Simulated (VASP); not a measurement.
Hf2SnC, 8 atoms in the cell. The structure is hexagonal, space group P6_3/mmc (No. 194). Conventional cell: a = 3.327 Å, b = 3.327 Å, c = 14.416 Å, α = 90.00°, β = 90.00°, γ = 120.00°. Hf (site symmetry 3m) is surrounded by 3 C at 2.27 Å. Sn (site symmetry -6m2) is surrounded by 6 Hf at 3.06 Å and 6 Sn at 3.33 Å. Around C (site symmetry -3m) lie 6 Hf at 2.27 Å. The cell comes from a database or a generator and needn't be the stable form of this composition.

- Program: VASP 6.6.1
- Task: single point
- Functional: PBE
- Potentials or basis: VASP PAW PBE potentials, release 64 (Hf_pv, Sn_d, C)
- Cutoff: 520 eV
- k mesh: 6 × 6 × 2
- Occupations: gaussian, width 0.1 eV
- Spin: no spin polarisation
- Dipole correction: no
- Further INCAR settings: ALGO = Fast; EDIFF = 1e-06; NBANDS = 48

Potentials or basis: VASP PAW PBE potentials, release 64 (Hf_pv, Sn_d, C).

Command:

```sh
$ cat potpaw_PBE.64/Hf_pv/POTCAR potpaw_PBE.64/Sn_d/POTCAR potpaw_PBE.64/C/POTCAR > POTCAR
$ mpirun -np 1 vasp_std > vasp.out
```

Hardware: 1 thread of Intel(R) Xeon(R) Platinum 8488C (Sapphire Rapids), with other jobs on the host.

Estimate the wall time of this run.

Run time: 110 s on 1 thread of Intel(R) Xeon(R) Platinum 8488C (Sapphire Rapids), with other jobs on the host, peak memory 0.32 GiB. Counts: scf iterations 15, k points 14.
